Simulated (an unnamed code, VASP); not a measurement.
## Cross-check of TiAl15O24 (Corundum) between VASP and the unnamed code

Aim: how closely do two programs agree when they are given the same cell, functional and k mesh? The structure shown is the end of the VASP relaxation below.

Main program and level: unnamed code; plane waves, with VASP 6.6.1 beside it; single point at PBEsol.

### 1. The structure

The cell holds 40 atoms: 1 Ti, 15 Al and 24 O. Cell: a = 7.015 Å, b = 7.015 Å, c = 7.015 Å, α = 85.8°, β = 85.8°, γ = 85.8°. It derives from Al2O3 (Corundum). Nearest the centre at fractional (0.852, 0.852, 0.852): Ti1 at 0.05 Å, O36 at 1.98 Å, O31 at 1.98 Å, O38 at 1.98 Å, O22 at 2.03 Å, O27 at 2.04 Å, O20 at 2.04 Å, Al5 at 2.67 Å.

### 2. VASP: relaxation, PBEsol

This run makes the geometry at which the two programs are then compared.

Lines of VASP's logs that name or quote its potential files are left out.

Contents of INCAR:

```
SYSTEM = TiAl15O24
PREC = Normal
ENCUT = 400
EDIFF = 1E-05
NELM = 120
ISMEAR = 0
SIGMA = 0.05
LREAL = Auto
ALGO = Fast
GGA = PS
NBANDS = 128
ISPIN = 2
MAGMOM = 0.6 0 0 0 0 0 0 0 0 0 0 0 0 0 0 0 0 0 0 0 0 0 0 0 0 0 0 0 0 0 0.6 0 0 0 0 0.6 0 0.6 0 0
LASPH = .TRUE.
LMAXMIX = 4
LORBIT = 11
LWAVE = True
LCHARG = .TRUE.
KPAR = 4
NCORE = 2
IBRION = 2
NSW = 50
ISIF = 2
EDIFFG = -0.03
POTIM = 0.4
MAXMIX = 40
ISYM = 0
```

Contents of POSCAR:

```
TiAl15O24
1.0
   -4.7740184546     -2.7562808399      4.3379423293
    4.7740184546     -2.7562808399      4.3379423293
    0.0000000000      5.5125616797      4.3379423293
Ti Al O
1 15 24
Direct
    0.8533735900      0.8541636900      0.8530497100
    0.3520526700      0.3520526700      0.8520526700
    0.3520526700      0.8520526700      0.3520526700
    0.8520526700      0.3520526700      0.3520526700
    0.6527773700      0.6381668400      0.6442814100
    0.1505062800      0.1459047000      0.6452435700
    0.1444665200      0.6470532100      0.1514333500
    0.6456709000      0.1542577700      0.1463442700
    0.1479473300      0.1479473300      0.1479473300
    0.6521813300      0.6463892000      0.1467942700
    0.6511319600      0.1447875000      0.6468213700
    0.1466778100      0.6500764900      0.6495453500
    0.3520526700      0.3520526700      0.3520526700
    0.8520526700      0.8520526700      0.3520526700
    0.8520526700      0.3520526700      0.8520526700
    0.3520526700      0.8520526700      0.8520526700
    0.5970808400      0.2500000000      0.4029191600
    0.0970808400      0.7500000000      0.4029191600
    0.0970808400      0.2500000000      0.9029191600
    0.5955165200      0.7528096200      0.8970977100
    0.2500000000      0.4029191600      0.5970808400
    0.7503653200      0.9001681700      0.5976782900
    0.7500000000      0.4029191600      0.0970808400
    0.2500000000      0.9029191600      0.0970808400
    0.4029191600      0.5970808400      0.2500000000
    0.9029191600      0.0970808400      0.2500000000
    0.8995672000      0.5940371300      0.7576994200
    0.4029191600      0.0970808400      0.7500000000
    0.4029191600      0.7500000000      0.5970808400
    0.9041143300      0.2593302000      0.5982368700
    0.8999684200      0.7452433100      0.1017952400
    0.4029191600      0.2500000000      0.0970808400
    0.7500000000      0.5970808400      0.4029191600
    0.2500000000      0.0970808400      0.4029191600
    0.2544777300      0.6005261300      0.9010338600
    0.7567481400      0.0957829600      0.9017636900
    0.5970808400      0.4029191600      0.7500000000
    0.0973407300      0.9038657700      0.7501912700
    0.0970808400      0.4029191600      0.2500000000
    0.5959541700      0.9063552800      0.2557464200
```

Contents of KPOINTS:

```
Automatic mesh
0
Gamma
2 2 2
0 0 0
```

Potentials, in the order of the species: Ti, Al and O (PBE family, release 64).

The run is started by

```sh
mpirun -np 8 vasp_std
```

Numbers of over 12 decimals in the logs are rounded to 6 here.

The log of the run:

```text
[banner, memory and clock lines left out]
running    8 mpi-ranks, on    1 nodes
[...]
|                                                                             |
|               ----> ADVICE to this user running VASP <----                  |
|                                                                             |
|     You enforced a specific xc type in the INCAR file but a different       |
|     [... a line on the potential file left out ...]
|     I HOPE YOU KNOW WHAT YOU ARE DOING!                                     |
|                                                                             |

 LDA part: xc-table for (Slater+PW92), standard interpolation
 POSCAR, INCAR and KPOINTS ok, starting setup
[...]
entering main loop
       N       E                     dE             d eps       ncg     rms          rms(c)
DAV:   1     0.100039493339E+04    0.10004E+04   -0.84566E+04  4112   0.117E+03
DAV:   2    -0.269600354866E+03   -0.12700E+04   -0.12303E+04  4656   0.298E+02
[...]
RMM:  27    -0.316549231487E+03    0.12539E-04   -0.38748E-05  3443   0.178E-02    0.413E-02
RMM:  28    -0.316549229657E+03    0.18305E-05   -0.15145E-05  2634   0.106E-02
   1 F= -.31654923E+03 E0= -.31653786E+03  d E =-.316549E+03  mag=     1.0000
[... from here on, the cycles between the ionic steps are left out ...]
   4 F= -.31752802E+03 E0= -.31751499E+03  d E =-.168731E+00  mag=    -1.0000
   5 F= -.31752987E+03 E0= -.31751681E+03  d E =-.170575E+00  mag=    -0.9999
   6 F= -.31757673E+03 E0= -.31756352E+03  d E =-.468671E-01  mag=    -0.9999
   7 F= -.31757829E+03 E0= -.31756506E+03  d E =-.484288E-01  mag=    -1.0000
   8 F= -.31758741E+03 E0= -.31757414E+03  d E =-.911438E-02  mag=    -1.0000
   9 F= -.31758746E+03 E0= -.31757419E+03  d E =-.916695E-02  mag=    -1.0000
  10 F= -.31758967E+03 E0= -.31757636E+03  d E =-.221224E-02  mag=    -1.0000
  11 F= -.31758967E+03 E0= -.31757634E+03  d E =-.220659E-02  mag=    -1.0000
  12 F= -.31758969E+03 E0= -.31757637E+03  d E =-.222690E-02  mag=    -1.0000
  13 F= -.31759034E+03 E0= -.31757700E+03  d E =-.652613E-03  mag=    -0.9999
 trial-energy change:   -0.000653  1 .order   -0.000667   -0.001171   -0.000164
 step:   1.2210(harm=  1.2210)  dis= 0.00247  next Energy=  -317.590369 (dE=-0.681E-03)
 reached required accuracy - stopping structural energy minimisation
 writing wavefunctions
```

OUTCAR, selected parts (step 2):

```text
  Total       -4.7068559     -4.6382676     -5.4056135      0.0135648     -0.0062206      0.0253791
  in kB      -22.0190665    -21.6982045    -25.2879128      0.0634572     -0.0291007      0.1187257
  external PRESSURE =     -23.0017279 kB  Pullay stress =       0.0000000 kB

 POSITION                                       TOTAL-FORCE (eV/Angst)
 -----------------------------------------------------------------------------------
     -0.00246      0.00110     11.13455         0.008512     -0.006101      0.007843
     -0.00443      2.75819      6.75871         0.003390      0.003580     -0.008412
      2.38962     -1.37667      6.75815        -0.000677     -0.005615     -0.005237
     -2.38853     -1.38162      6.75891        -0.008972     -0.001060     -0.008316
     -0.00203      0.00190      8.41713         0.012405     -0.009180     -0.010036
      0.00276      2.72853      4.11224        -0.000633     -0.002064     -0.001250
      2.36143     -1.36969      4.11172        -0.007281      0.011594     -0.000837
     -2.36815     -1.36055      4.11269         0.003391     -0.003246     -0.003888
     -0.00104     -0.00068      1.92808         0.000037      0.012060     -0.002237
      0.00191     -2.73065      6.26652        -0.007195     -0.014320     -0.006818
     -2.36967      1.36292      6.26809         0.004007      0.022120     -0.010967
      2.36323      1.36786      6.26721         0.007857     -0.008693     -0.009718
     -0.00106     -0.00076      4.57871        -0.002405      0.003179     -0.015827
     -0.01054     -2.74825      8.92290        -0.003247     -0.004670      0.000356
[...]
-----------------------------------------------------------------------------------
    total drift:                                0.002953     -0.000019     -0.019274

  FREE ENERGIE OF THE ION-ELECTRON SYSTEM (eV)
  ---------------------------------------------------
  free  energy   TOTEN  =      -317.5903404715 eV

  energy  without entropy=     -317.5636559680  energy(sigma->0) =     -317.57699822

 reached required accuracy - stopping structural energy minimisation

 magnetization (x)
# of ion       s       p       d       tot
------------------------------------------
    1       -0.007  -0.025  -0.903  -0.936
    2       -0.000  -0.000   0.000  -0.000
    3       -0.000  -0.000   0.000  -0.000
    4       -0.000  -0.000   0.000  -0.000
    5        0.000  -0.000   0.000  -0.000
    6       -0.001  -0.001   0.000  -0.001
    7       -0.001  -0.001   0.000  -0.001
    8       -0.001  -0.001   0.000  -0.001
    9       -0.000  -0.000   0.000  -0.000
   10       -0.000   0.000   0.000  -0.000
   11       -0.000   0.000   0.000  -0.000
   12       -0.000   0.000   0.000  -0.000
   13       -0.000  -0.000   0.000  -0.000
[...]
--------------------------------------------------
tot         -0.013  -0.028  -0.903  -0.945

[... 2 further parts left out ...]
```

The magnetic state follows from one typed start and may not be the lowest. The PAW data sets were made with PBE, which is usual practice but a small mismatch for other functionals. The data set Ti keeps the semicore shell frozen, which is cheaper and a little less accurate.

(Continued in part 2 of 2.)

[Lines on the potential files, build, host, timing and source positions are cut from VASP's logs without a mark.]

[Logs are printed without paths, hosts, clocks, repeated set-up lines and the standing remarks that a program may print on its own settings, such as how far it seeks lower states.]

[Hosts, paths, dates, database ids (printed as entryN), source tags and the programs' standing remarks are cut or masked in the printed files.]
